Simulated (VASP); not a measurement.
Wanted: the native input for a VASP 6.6.1 run.

| Property | Result |
| --- | --- |
| Task | single point |
| Functional | PBEsol |
| Potentials or basis | VASP PAW PBE potentials, release 64 (Be, N) |
| Cutoff | 520 eV |
| k mesh | 12 × 12 × 6 |
| Occupations | gaussian, width 0.01 eV |
| Spin | no spin polarisation |
| Dipole correction | no |
| Further INCAR settings | ALGO = Normal; EDIFF = 1e-06; NBANDS = 16 |

The structure of Be3N2 lies in POSCAR:

```
Be3N2
1.0
    2.8177780000      0.0000000000      0.0000000000
   -1.4088890000      2.4402670000      0.0000000000
    0.0000000000      0.0000000000      4.6670220000
Be N
3 2
Direct
    0.0000000000      0.0000000000      0.0000000000
    0.6666666667      0.3333333333      0.6496330000
    0.3333333333      0.6666666667      0.3503670000
    0.3333333333      0.6666666667      0.7470580000
    0.6666666667      0.3333333333      0.2529420000
```

One way to write it, as run:

INCAR

```
SYSTEM = Be3N2
  ALGO = Normal
  EDIFF = 1E-6
  ENCUT = 520
  GGA = PS
  ISIF = 2
  ISMEAR = 0
  LASPH = .True.
  LCHARG = .False.
  LREAL = .False.
  LWAVE = .False.
  NBANDS = 16
  NELM = 80
  PREC = Accurate
  SIGMA = 0.01
```

KPOINTS

```
k-points
0
Gamma
  12 12 6
  0 0 0
```

Potentials or basis: VASP PAW PBE potentials, release 64 (Be, N).

Command:

```sh
$ cat potpaw_PBE.64/Be/POTCAR potpaw_PBE.64/N/POTCAR > POTCAR
$ mpirun -np 1 vasp_std > vasp.out
```

It gave:

```json
{
  "Pressure": "-2.8 GPa",
  "Largest force": "0.041 eV/Å",
  "Band gap on the k mesh": "4.17 eV (least direct gap 5.81 eV)"
}
```

Caveat: the PAW data sets were made with another functional, which shifts forces and pressure a little.

It took 29 s on 1 thread of Intel(R) Xeon(R) Platinum 8375C CPU @ 2.90GHz (Ice Lake) (shared host), peak memory 0.17 GiB.
